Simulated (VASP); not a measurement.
# LiNbO3 (P-1) in VASP: single point with LDA

Aim: the single point of LiNbO3 with LDA.

Everything below comes from runs of VASP 6.6.1. Logs are shortened: lines on timing, memory, paths and dates and some standing lists are left out, and cuts for length are marked.

### Step 1. The cell of the first run

The typed cell holds 10 atoms: a = 5.536 Å, b = 5.449 Å, c = 5.493 Å, α = 56.10°, β = 55.62°, γ = 55.86°.

### Step 2. Single point, LDA (strain +0.0200 x Voigt [0, 0, 0, 0, 1, 0])

INCAR reads:

```
PREC = Accurate ; ENCUT = 520
EDIFF = 1E-6 ; ISMEAR = 0
SIGMA = 0.05 ; LREAL = False
LASPH = True ; NELM = 80
ALGO = Normal ; ISIF = 2
LWAVE = False ; LCHARG = False
NBANDS = 45
```

KPOINTS reads:

```
regular mesh
0
Gamma
  6 6 6
```

POSCAR reads:

```
LiNbO3
1.0
    2.6190390779      1.4854305313      4.6455210615
   -2.5266432249      1.4854305313      4.5940642385
    0.0461979265     -2.9708610626      4.6197926500
Li Nb O
2 2 6
Direct
    0.3567148649      0.3567148649      0.3567148649
    0.6432851351      0.6432851351      0.6432851351
    0.1441165908      0.1441165908      0.1441165908
    0.8558834092      0.8558834092      0.8558834092
    0.5602157378      0.9564037177      0.2200141155
    0.2200141155      0.5602157378      0.9564037177
    0.9564037177      0.2200141155      0.5602157378
    0.4397842622      0.0435962823      0.7799858845
    0.7799858845      0.4397842622      0.0435962823
    0.0435962823      0.7799858845      0.4397842622
```

Potentials or basis: VASP PAW LDA potentials, release 64 (Li_sv, Nb_sv, O).

The run is started by

```
$ cat potpaw_LDA.64/Li_sv/POTCAR potpaw_LDA.64/Nb_sv/POTCAR potpaw_LDA.64/O/POTCAR > POTCAR
$ mpirun -np 1 vasp_std > vasp.out
```

OUTCAR:

```text
PREC = Accurate
   ENCUT = 520
   EDIFF = 1E-6
   ISMEAR = 0
   LREAL = False
   LASPH = True
   NELM = 80
   ISIF = 2

 ion  position               nearest neighbor table
   1  0.357  0.357  0.357-  10 2.08   9 2.10   8 2.10   5 2.17   7 2.20   6 2.20
   2  0.643  0.643  0.643-   7 2.08   6 2.10   5 2.10   8 2.17  10 2.20   9 2.20
   3  0.144  0.144  0.144-   8 1.87  10 1.87   9 1.89   6 2.09   7 2.09   5 2.12   4 3.03   4 3.04
                             4 3.05
   4  0.856  0.856  0.856-   5 1.87   7 1.87   6 1.89   9 2.09  10 2.09   8 2.12   3 3.03   3 3.04
                             3 3.05
   5  0.560  0.956  0.220-   4 1.87   2 2.10   3 2.12   1 2.17
   6  0.220  0.560  0.956-   4 1.89   3 2.09   2 2.10   1 2.20
   7  0.956  0.220  0.560-   4 1.87   2 2.08   3 2.09   1 2.20
   8  0.440  0.044  0.780-   3 1.87   1 2.10   4 2.12   2 2.17
   9  0.780  0.440  0.044-   3 1.89   4 2.09   1 2.10   2 2.20
  10  0.044  0.780  0.440-   3 1.87   1 2.08   4 2.09   2 2.20

  LATTYP: Found a triclinic cell.
 ALAT       =     8.9125831878
 B/A-ratio  =     0.5773574860
 C/A-ratio  =     1.4222089006
 COS(alpha) =     0.0036040068
 COS(beta)  =     0.4687543907
 COS(gamma) =     0.8660145787

  Lattice vectors:

 A1 = (  -0.0000000000,  -8.9125831878,   0.0000000000)
 A2 = (  -2.5728411514,  -4.4562915939,  -0.0257284115)
 A3 = (  10.2451666791,  -5.9417221252,  -4.5168790040)

Analysis of symmetry for initial positions (statically):
=====================================================================
 Subroutine PRICEL returns:
 Original cell was already a primitive cell.

 Routine SETGRP: Setting up the symmetry group for a
 triclinic supercell.

 Subroutine GETGRP returns: Found  2 space group operations
 (whereof  2 operations were pure point group operations)
 out of a pool of  2 trial point group operations.

The static configuration has the point symmetry S_2 .

Analysis of symmetry for dynamics (positions and initial velocities):
=====================================================================
 Subroutine PRICEL returns:
 Original cell was already a primitive cell.

 Routine SETGRP: Setting up the symmetry group for a
 triclinic supercell.

 Subroutine GETGRP returns: Found  2 space group operations
 (whereof  2 operations were pure point group operations)
 out of a pool of  2 trial point group operations.

The dynamic configuration has the point symmetry S_2 .

 Subroutine INISYM returns: Found  2 space group operations
 (whereof  2 operations are pure point group operations),
[... 121 lines left out ...]
   TEBEG  =    0.0;   TEEND  =   0.0 temperature during run
   PSTRESS=    0.0 pullay stress
   NELECT =      68.0000    total number of electrons
   NUPDOWN=      -1.0000    fix difference up-down
   EMIN   =  10.00;   EMAX   =-10.00  energy-range for DOS
   EFERMI =   0.00;   METHOD = LEGACY
   ISMEAR =     0;   SIGMA  =   0.05  broadening in eV -4-tet -1-fermi 0-gaus
   EFERMI_NEDOS =   21; number of points for ismear=-14 and -15
   IALGO  =     38    algorithm
   IMIX   =      4    mixing-type and parameters
     AMIX     =   0.40;   BMIX     =  1.00
     AMIX_MAG =   1.60;   BMIX_MAG =  1.00
  volume/ion in A,a.u.               =      10.59        71.48
  Fermi-wavevector in a.u.,A,eV,Ry     =   1.412253  2.668772 27.136267  1.994459
  Thomas-Fermi vector in A             =   2.534021
   LORBIT       =      0    0 simple, 1 ext, 2 COOP (PROOUT), +10 PAW based schemes
   GGA     = CA    functional components
   LHFCALC =     F    Hartree Fock is set to
   AEXX    =    0.0000 exact exchange contribution
   IVDW    =     0    specifies the selected vdW correction
   LEPSILON=     F    determine dielectric tensor
   LRPA    =     F    only Hartree local field effects (RPA)
 non-spin polarized calculation
 Gauss-broadening in eV      SIGMA  =   0.05
  energy-cutoff  :      520.00
  volume of cell :      105.92
 maximum number of plane-waves:      2888
 NGX is ok and might be reduce to    42
   NGX = 21   NGY = 21   NGZ = 21

 number of electron      67.9999996 magnetization

 Free energy of the ion-electron system (eV)
  ---------------------------------------------------
  ext. energy  EPLUGINS =         0.00000000
  ---------------------------------------------------
  free energy    TOTEN  =       -87.16503661 eV

  energy without entropy =      -87.16503661  energy(sigma->0) =      -87.16503661

 E-fermi :   3.5575     XC(G=0): -11.3025

 val. band max:        3.1814754554   @ k =  -0.1667   0.3333   0.3333
 cond. band min:       7.0721968392   @ k =   0.0000   0.3333   0.5000
 fundamental gap:      3.8907213837
 Fermi energy:         3.5574597759

 k-point     1 :       0.0000    0.0000    0.0000
  band No.  band energies     occupation
      1     -50.4349      2.00000
      2     -50.3317      2.00000
      3     -38.0064      2.00000
      4     -37.9920      2.00000
      5     -27.2037      2.00000
      6     -27.1642      2.00000
[... 1141 lines left out ...]
     44      12.3842      0.00000
     45      13.0858      0.00000

 [... further k-points ...]

------------------------ aborting loop because EDIFF is reached ----------------------------------------

  FORCE on cell =-STRESS in cart. coord.  units (eV):
  Direction    XX          YY          ZZ          XY          YZ          ZX
  --------------------------------------------------------------------------------------
  -------------------------------------------------------------------------------------
  Total       -0.4018101      0.9015050      0.0849889     -0.0620042     -0.0042009     -1.4520274
  in kB       -6.0776521     13.6358785      1.2855143     -0.9378562     -0.0635415    -21.9629051
  external PRESSURE =       2.9479136 kB  Pullay stress =       0.0000000 kB

 VOLUME and BASIS-vectors are now :
 -----------------------------------------------------------------------------
  energy-cutoff  :      520.00
  volume of cell :      105.92
      direct lattice vectors                 reciprocal lattice vectors
     2.619039078  1.485430531  4.645521062     0.193635518  0.112200916  0.070216955
    -2.526643225  1.485430531  4.594064238    -0.195078729  0.112200916  0.074104098
     0.046197927 -2.970861063  4.619792650    -0.000721605 -0.224401833  0.072160527

 POSITION                                       TOTAL-FORCE (eV/Angst)
 -----------------------------------------------------------------------------------
      0.04944      0.00000      4.94385         0.026118      0.003421     -0.002775
      0.08916      0.00000      8.91553        -0.026118     -0.003421      0.002775
      0.01997      0.00000      1.99737        -0.241150      0.144523      0.028637
      0.11862      0.00000     11.86201         0.241150     -0.144523     -0.028637
     -0.93910      1.59920      8.01269        -0.195119     -0.134495     -0.004854
     -0.79506     -1.68237      8.01413        -0.258542      0.049247     -0.076691
      1.97484      0.08316      8.04183        -0.153726      0.118775      0.188187
      1.07769     -1.59920      5.84668         0.195119      0.134495      0.004854
      0.93365      1.68237      5.84524         0.258542     -0.049247      0.076691
     -1.83625     -0.08316      5.81754         0.153726     -0.118775     -0.188187
 -----------------------------------------------------------------------------------
    total drift:                               -0.000000     -0.000000      0.000000

  FREE ENERGIE OF THE ION-ELECTRON SYSTEM (eV)
  ---------------------------------------------------
  free  energy   TOTEN  =       -87.1650366071 eV

  energy  without entropy=      -87.1650366071  energy(sigma->0) =      -87.16503661
```

Run time: 13 min. Hardware: 1 thread of Intel Xeon (Emerald Rapids), shared host; peak memory 0.51 GiB.

What came out:

- Free energy: -87.1650 eV
- Largest force: 0.283 eV/Å
- Band gap on the k mesh: 3.89 eV (least direct gap 3.91 eV)

Forces in eV/Å, atoms in the order of the input:
```
Li   0.026  0.003 -0.003
Li  -0.026 -0.003  0.003
Nb  -0.241  0.145  0.029
Nb   0.241 -0.145 -0.029
O   -0.195 -0.134 -0.005
O   -0.259  0.049 -0.077
O   -0.154  0.119  0.188
O    0.195  0.134  0.005
O    0.259 -0.049  0.077
O    0.154 -0.119 -0.188
```

Caveat: the cell differs from its parent crystal (strain +0.0200 x Voigt [0, 0, 0, 0, 1, 0]); the cutoff is under 1.25 times the usual one of these potentials, so pressure, stress and relaxed cells hold a basis-set (Pulay) error.
